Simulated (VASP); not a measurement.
# AlZnF5 (Imma) in VASP: single point with PBE+D3(BJ)

Aim: the single point of AlZnF5 with PBE+D3(BJ).

All numbers are computed with VASP 6.6.1; they aren't measurements. Logs are shortened: lines on timing, memory, paths and dates and some standing lists are left out, and cuts for length are marked.

### Step 1. The crystal as given

It takes space group Imma (No. 74, orthorhombic). The conventional cell has a = 7.006 Å, b = 10.591 Å, c = 5.456 Å, α = 90.00°, β = 90.00°, γ = 90.00°. Al (site symmetry 2/m) has 6 F at 1.82 to 1.84 Å as nearest neighbours. Around Zn (site symmetry 2/m) lie 4 F at 1.95 Å. Around F (site symmetry 1) lie 1 Al at 1.82 Å and 1 Zn at 1.95 Å. F (site symmetry mm2) has 2 Al at 1.84 Å as nearest neighbours.

The cell comes from a database or a generator and needn't be the stable form of this composition.

### Step 2. Single point, PBE+D3(BJ)

The input, INCAR:

```
SYSTEM = AlZnF5
PREC = Accurate ; ENCUT = 520
EDIFF = 1E-7 ; ISMEAR = 0
SIGMA = 0.02 ; LREAL = .FALSE.
LASPH = .TRUE. ; NELM = 100
ALGO = Fast ; ISIF = 2
LWAVE = .FALSE. ; LCHARG = .FALSE.
GGA = PE ; IVDW = 12
NBANDS = 63
```

The input, KPOINTS:

```
Automatic mesh
0
G
  6 6 6
  0 0 0
```

The input, POSCAR:

```
AlZnF5
1.0
   -3.5030248736      5.2952945009      2.7280746384
    3.5030248736     -5.2952945009      2.7280746384
    3.5030248736      5.2952945009     -2.7280746384
Al Zn F
2 2 10
Direct
    0.5000000000      0.5000000000      0.5000000000
    0.5000000000      0.0000000000      0.0000000000
    0.0000000000      0.5000000000      0.5000000000
    0.5000000000      0.5000000000      0.0000000000
    0.1533861846      0.3268833465      0.4284299072
    0.6011353594      0.8511353594      0.7500000000
    0.3988646406      0.1488646406      0.2500000000
    0.6015465607      0.6731166535      0.3265028382
    0.3984534393      0.3268833465      0.6734971618
    0.3984534393      0.7249562775      0.0715700928
    0.6015465607      0.2750437225      0.9284299072
    0.8466138154      0.6731166535      0.5715700928
    0.8466138154      0.2750437225      0.1734971618
    0.1533861846      0.7249562775      0.8265028382
```

Potentials or basis: VASP PAW PBE potentials, release 64 (Al, Zn, F).

Run with:

```bash
cat potpaw_PBE.64/Al/POTCAR potpaw_PBE.64/Zn/POTCAR potpaw_PBE.64/F/POTCAR > POTCAR
mpirun -np 1 vasp_std > vasp.out
```

OUTCAR:

```text
SYSTEM = AlZnF5
   PREC = Accurate
   ENCUT = 520
   EDIFF = 1E-7
   ISMEAR = 0
   LREAL = .FALSE.
   LASPH = .TRUE.
   NELM = 100
   ISIF = 2
   GGA = PE
   IVDW = 12
 IVDW          = 12

 ion  position               nearest neighbor table
   1  0.500  0.500  0.500-   8 1.82   9 1.82   5 1.82  12 1.82   7 1.84   6 1.84
   2  0.500  0.000  0.000-  10 1.82  11 1.82  13 1.82  14 1.82   6 1.84   7 1.84
   3  0.000  0.500  0.500-   5 1.95  12 1.95  13 1.95  14 1.95
   4  0.500  0.500  0.000-   8 1.95   9 1.95  10 1.95  11 1.95
   5  0.153  0.327  0.428-   1 1.82   3 1.95
   6  0.601  0.851  0.750-   1 1.84   2 1.84
   7  0.399  0.149  0.250-   1 1.84   2 1.84
   8  0.602  0.673  0.327-   1 1.82   4 1.95
   9  0.398  0.327  0.673-   1 1.82   4 1.95
  10  0.398  0.725  0.072-   2 1.82   4 1.95
  11  0.602  0.275  0.928-   2 1.82   4 1.95
  12  0.847  0.673  0.572-   1 1.82   3 1.95
  13  0.847  0.275  0.173-   2 1.82   3 1.95
  14  0.153  0.725  0.827-   2 1.82   3 1.95

  LATTYP: Found a body centered orthorhombic cell.
 ALAT       =     5.4561492768
 B/A-ratio  =     1.2840648948
 C/A-ratio  =     1.9410372526

  Lattice vectors:

 A1 = (   3.5030248736,  -5.2952945009,   2.7280746384)
 A2 = (  -3.5030248736,  -5.2952945009,  -2.7280746384)
 A3 = (   3.5030248736,   5.2952945009,  -2.7280746384)

Analysis of symmetry for initial positions (statically):
=====================================================================
 Subroutine PRICEL returns:
 Original cell was already a primitive cell.

 Routine SETGRP: Setting up the symmetry group for a
 body centered orthorhombic supercell.

 Subroutine GETGRP returns: Found  8 space group operations
 (whereof  4 operations were pure point group operations)
 out of a pool of  8 trial point group operations.

The static configuration has the point symmetry C_2h.
 The point group associated with its full space group is D_2h.

Analysis of symmetry for dynamics (positions and initial velocities):
=====================================================================
 Subroutine PRICEL returns:
 Original cell was already a primitive cell.

 Routine SETGRP: Setting up the symmetry group for a
 body centered orthorhombic supercell.

 Subroutine GETGRP returns: Found  8 space group operations
 (whereof  4 operations were pure point group operations)
 out of a pool of  8 trial point group operations.

The dynamic configuration has the point symmetry C_2h.
 The point group associated with its full space group is D_2h.

 Subroutine INISYM returns: Found  8 space group operations
 (whereof  4 operations are pure point group operations),
 and found     1 'primitive' translations

----------------------------------------------------------------------------------------

                                     Primitive cell

  volume of cell :     202.4182

  direct lattice vectors                    reciprocal lattice vectors
    -3.503024874  5.295294501  2.728074638     0.000000000  0.094423455  0.183279443
     3.503024874 -5.295294501  2.728074638     0.142733785  0.000000000  0.183279443
     3.503024874  5.295294501 -2.728074638     0.142733785  0.094423455  0.000000000

  length of vectors
     6.910406526  6.910406526  6.910406526     0.206172605  0.232302147  0.171139482

  position of ions in fractional coordinates (direct lattice)
     0.500000000  0.500000000  0.500000000
     0.500000000  0.000000000  0.000000000
     0.000000000  0.500000000  0.500000000
     0.500000000  0.500000000  0.000000000
     0.153386185  0.326883346  0.428429907
     0.601135359  0.851135359  0.750000000
     0.398864641  0.148864641  0.250000000
     0.601546561  0.673116654  0.326502838
     0.398453439  0.326883346  0.673497162
     0.398453439  0.724956277  0.071570093
     0.601546561  0.275043723  0.928429907
     0.846613815  0.673116654  0.571570093
     0.846613815  0.275043723  0.173497162
     0.153386185  0.724956277  0.826502838

  ion indices of the primitive-cell ions
   primitive index   ion index
                 1           1
                 2           2
                 3           3
                 4           4
                 5           5
                 6           6
                 7           7
                 8           8
                 9           9
                10          10
                11          11
                12          12
                13          13
                14          14

----------------------------------------------------------------------------------------

 KPOINTS: Automatic mesh

Automatic generation of k-mesh.
 Grid dimensions read from file:
 generate k-points for:    6    6    6

 Generating k-lattice:

  Cartesian coordinates                     Fractional coordinates (reciprocal lattice)
     0.000000000  0.015737242  0.030546574     0.166666667  0.000000000  0.000000000
     0.023788964  0.000000000  0.030546574     0.000000000  0.166666667  0.000000000
     0.023788964  0.015737242  0.000000000     0.000000000  0.000000000  0.166666667

  Length of vectors
     0.034362101  0.038717025  0.028523247

  Shift w.r.t. Gamma in fractional coordinates (k-lattice)
     0.000000000  0.000000000  0.000000000

 Subroutine IBZKPT returns following result:
 ===========================================

 Found     46 irreducible k-points:

 Following reciprocal coordinates:
            Coordinates               Weight
  0.000000  0.000000  0.000000      1.000000
  0.166667  0.000000  0.000000      4.000000
  0.333333 -0.000000  0.000000      4.000000
  0.500000  0.000000  0.000000      2.000000
  0.000000  0.166667 -0.000000      4.000000
  0.166667  0.166667  0.000000      8.000000
[... 16 lines left out ...]
 -0.166667  0.166667  0.166667      2.000000
  0.166667  0.333333  0.166667      4.000000
 [... further k-points ...]
   k-points           NKPTS =     46   k-points in BZ     NKDIM =     46   number of bands    NBANDS=     63
   number of dos      NEDOS =    301   number of ions     NIONS =     14
   total plane-waves  NPLWV = 157464
   dimension x,y,z NGX =    54 NGY =   54 NGZ =   54
   dimension x,y,z NGXF=   108 NGYF=  108 NGZF=  108
   ions per type =               2   2  10
   NGX,Y,Z   is equivalent  to a cutoff of  12.99, 12.99, 12.99 a.u.
   NGXF,Y,Z  is equivalent  to a cutoff of  25.98, 25.98, 25.98 a.u.
 SYSTEM =  AlZnF5
   PREC   = accura    normal or accurate (medium, high low for compatibility)
   ISTART =      0    job   : 0-new  1-cont  2-samecut
   ICHARG =      2    charge: 1-file 2-atom 10-const
   ISPIN  =      1    spin polarized calculation?
   LNONCOLLINEAR =      F non collinear calculations
   LSORBIT =      F    spin-orbit coupling
   LASPH  =      T    aspherical Exc in radial PAW
   ENCUT  =  520.0 eV  38.22 Ry    6.18 a.u.  12.85 12.85 12.85*2*pi/ulx,y,z
   NELM   =    100;   NELMIN=  2; NELMDL= -5     # of ELM steps
   EDIFF  = 0.1E-06   stopping-criterion for ELM
   LREAL  =      F    real-space projection
   EDIFFG = 0.1E-05   stopping-criterion for IOM
   NSW    =      0    number of steps for IOM
   IBRION =     -1    ionic relax: 0-MD 1-quasi-New 2-CG
   NFREE  =      0    steps in history (QN), initial steepest desc. (CG)
   ISIF   =      2    stress and relaxation
   ISYM   =      2    0-nonsym 1-usesym 2-fastsym
   POTIM  = 0.5000    time-step for ionic-motion
   TEBEG  =    0.0;   TEEND  =   0.0 temperature during run
   PSTRESS=    0.0 pullay stress
   NELECT =     100.0000    total number of electrons
   NUPDOWN=      -1.0000    fix difference up-down
   EMIN   =  10.00;   EMAX   =-10.00  energy-range for DOS
   EFERMI =   0.00;   METHOD = LEGACY
   ISMEAR =     0;   SIGMA  =   0.02  broadening in eV -4-tet -1-fermi 0-gaus
   EFERMI_NEDOS =   21; number of points for ismear=-14 and -15
   IALGO  =     68    algorithm
   IMIX   =      4    mixing-type and parameters
     AMIX     =   0.40;   BMIX     =  1.00
     AMIX_MAG =   1.60;   BMIX_MAG =  1.00
  volume/ion in A,a.u.               =      14.46        97.57
  Fermi-wavevector in a.u.,A,eV,Ry     =   1.294171  2.445628 22.788104  1.674878
  Thomas-Fermi vector in A             =   2.425771
   LORBIT       =      0    0 simple, 1 ext, 2 COOP (PROOUT), +10 PAW based schemes
   GGA     = PE    functional components
   LHFCALC =     F    Hartree Fock is set to
   AEXX    =    0.0000 exact exchange contribution
   IVDW    =    12    specifies the selected vdW correction
   LEPSILON=     F    determine dielectric tensor
   LRPA    =     F    only Hartree local field effects (RPA)
 non-spin polarized calculation
 RMM-DIIS sequential band-by-band and
 Gauss-broadening in eV      SIGMA  =   0.02
  energy-cutoff  :      520.00
  volume of cell :      202.42
 maximum number of plane-waves:      5482
 NGX is ok and might be reduce to    54
   NGX = 25   NGY = 25   NGZ = 25

 number of electron     100.0000010 magnetization

 Free energy of the ion-electron system (eV)
  ---------------------------------------------------
  ext. energy  EPLUGINS =         0.00000000
  ---------------------------------------------------
  free energy    TOTEN  =       -68.51717976 eV

  energy without entropy =      -68.51717976  energy(sigma->0) =      -68.51717976

 E-fermi :  -2.2170     XC(G=0):  -8.4225

 val. band max:       -2.3224933921   @ k =  -0.1667   0.3333   0.1667
 cond. band min:       2.3053176184   @ k =   0.0000   0.0000   0.0000
 fundamental gap:      4.6278110105
 Fermi energy:        -2.2170453508

 k-point     1 :       0.0000    0.0000    0.0000
  band No.  band energies     occupation
      1     -24.1880      2.00000
      2     -23.6223      2.00000
      3     -23.3949      2.00000
      4     -23.1901      2.00000
      5     -23.1741      2.00000
      6     -23.1602      2.00000
[... 1549 lines left out ...]
     61      10.9458      0.00000
     62      11.7495      0.00000

 [... further k-points ...]

 [bands above 62 left out]

------------------------ aborting loop because EDIFF is reached ----------------------------------------

 Edisp (eV)   -1.24311

 E8    (eV) :    -0.4221

  FORCE on cell =-STRESS in cart. coord.  units (eV):
  Direction    XX          YY          ZZ          XY          YZ          ZX
  --------------------------------------------------------------------------------------
  -------------------------------------------------------------------------------------
  Total       0.39771     0.49964    -0.35472     0.00000     0.00000     0.00000
  in kB       3.14798     3.95472    -2.80765     0.00000     0.00000     0.00000
  external pressure =        1.43 kB  Pullay stress =        0.00 kB

 VOLUME and BASIS-vectors are now :
 -----------------------------------------------------------------------------
  energy-cutoff  :      520.00
  volume of cell :      202.42
      direct lattice vectors                 reciprocal lattice vectors
    -3.503024874  5.295294501  2.728074638     0.000000000  0.094423455  0.183279443
     3.503024874 -5.295294501  2.728074638     0.142733785  0.000000000  0.183279443
     3.503024874  5.295294501 -2.728074638     0.142733785  0.094423455  0.000000000

 POSITION                                       TOTAL-FORCE (eV/Angst)
 -----------------------------------------------------------------------------------
      1.75151      2.64765      1.36404         0.000000      0.000000     -0.000000
     -1.75151      2.64765      1.36404         0.000000      0.000000     -0.000000
      3.50302      0.00000      0.00000         0.000000      0.000000     -0.000000
      0.00000      0.00000      2.72807         0.000000      0.000000     -0.000000
      2.10857      1.34994      0.14142        -0.044982      0.038238     -0.001573
      3.50302      2.64765      1.91585         0.000000      0.000000     -0.009640
      0.00000      2.64765      0.81223         0.000000      0.000000      0.009640
      1.39446      1.34994      2.58665         0.044982      0.038238      0.001573
      2.10857      3.94535      0.14142        -0.044982     -0.038238     -0.001573
      1.39446     -1.34994      2.86950         0.044982     -0.038238     -0.001573
      2.10857      6.64524     -0.14142        -0.044982      0.038238      0.001573
      1.39446      3.94535      2.58665         0.044982     -0.038238      0.001573
     -1.39446      3.94535      2.58665        -0.044982     -0.038238      0.001573
      4.89748      1.34994      0.14142         0.044982      0.038238     -0.001573
 -----------------------------------------------------------------------------------
    total drift:                                0.000000      0.000000      0.000000

  FREE ENERGIE OF THE ION-ELECTRON SYSTEM (eV)
  ---------------------------------------------------
  free  energy   TOTEN  =       -69.7602935553 eV

  energy  without entropy=      -69.7602935553  energy(sigma->0) =      -69.76029356
```

Run time: 9.7 min. Hardware: 1 thread of Intel Xeon 6975P-C (Granite Rapids), shared host; peak memory 0.66 GiB.

Results:

| Quantity | Value |
| --- | --- |
| Free energy | -69.7603 eV |
| Pressure | 0.1 GPa |
| Largest force | 0.059 eV/Å |
| Band gap on the k mesh | 4.63 eV, indirect (least direct gap 4.72 eV) |
| Dispersion energy per atom | -0.089 eV |

Forces in eV/Å, atoms in the order of the input:
```
Al   0.000  0.000  0.000
Al   0.000  0.000  0.000
Zn   0.000  0.000  0.000
Zn   0.000  0.000  0.000
F   -0.045  0.038 -0.002
F    0.000  0.000 -0.010
F    0.000  0.000  0.010
F    0.045  0.038  0.002
F   -0.045 -0.038 -0.002
F    0.045 -0.038 -0.002
F   -0.045  0.038  0.002
F    0.045 -0.038  0.002
F   -0.045 -0.038  0.002
F    0.045  0.038 -0.002
```

Stress tensor (GPa, compression positive):
```
 0.31  0.00  0.00
 0.00  0.40  0.00
 0.00  0.00 -0.28
```

A k mesh can miss the band edges. As with any semilocal functional, this PBE gap is likely too small.
